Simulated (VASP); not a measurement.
Write the native input for VASP 6.6.1 that does the following.

```yaml
Task: single point
Functional: PBEsol
Potentials_or_basis: VASP PAW PBE potentials, release 64 (Be, V_sv)
Cutoff: 520 eV
k_mesh: 9 × 9 × 6
Occupations: gaussian, width 0.1 eV
Spin: no spin polarisation
Dipole_correction: no
Further_INCAR_settings: ALGO = Fast; EDIFF = 1e-07; NBANDS = 46
```

The structure of Be2V lies in POSCAR:

```
Be2V
1.0
    4.3341125863      0.0000000000      0.0000000000
   -2.1670562932      3.7534516026      0.0000000000
    0.0000000000      0.0000000000      6.9855001453
Be V
8 4
Direct
    0.0000000000      0.0000000000      0.0000000000
    0.0000000000      0.0000000000      0.5000000000
    0.8285811505      0.6571623009      0.2500000000
    0.1714188495      0.8285811505      0.7500000000
    0.6571623009      0.8285811505      0.7500000000
    0.3428376991      0.1714188495      0.2500000000
    0.8285811505      0.1714188495      0.2500000000
    0.1714188495      0.3428376991      0.7500000000
    0.3333333333      0.6666666667      0.0675479185
    0.6666666667      0.3333333333      0.5675479185
    0.6666666667      0.3333333333      0.9324520815
    0.3333333333      0.6666666667      0.4324520815
```

These files were run (other wordings do the same):

INCAR

```
PREC     = Accurate       # precision mode
ENCUT    = 520            # plane-wave cutoff, eV
EDIFF    = 1E-7           # SCF threshold, eV
ISMEAR   = 0              # smearing method
SIGMA    = 0.1            # smearing width, eV
LREAL    = False          # projectors in reciprocal space
LASPH    = True           # aspherical terms in the spheres
NELM     = 60             # most SCF steps
ALGO     = Fast           # electronic algorithm
ISIF     = 2              # what is computed and relaxed
LWAVE    = False          # write WAVECAR
LCHARG   = False          # write CHGCAR
GGA      = PS             # functional
NBANDS   = 46             # bands
```

KPOINTS

```
Automatic mesh
0
Gamma
  9 9 6
```

Potentials or basis: VASP PAW PBE potentials, release 64 (Be, V_sv).

Run with:

```sh
$ cat potpaw_PBE.64/Be/POTCAR potpaw_PBE.64/V_sv/POTCAR > POTCAR
$ mpirun -np 1 vasp_std > vasp.out
```

Results of the run:

```json
{
 "Pressure": "0.3 GPa",
 "Largest force": "0.004 eV/Å",
 "Band gap on the k mesh": "zero (bands 34 and 35 overlap by 0.59 eV)"
}
```

Caveat: the PAW data sets were made with another functional, which shifts forces and pressure a little.

It took 2.2 min on 1 thread of Intel(R) Xeon(R) 6975P-C (Granite Rapids), on a shared host, peak memory 0.34 GiB.
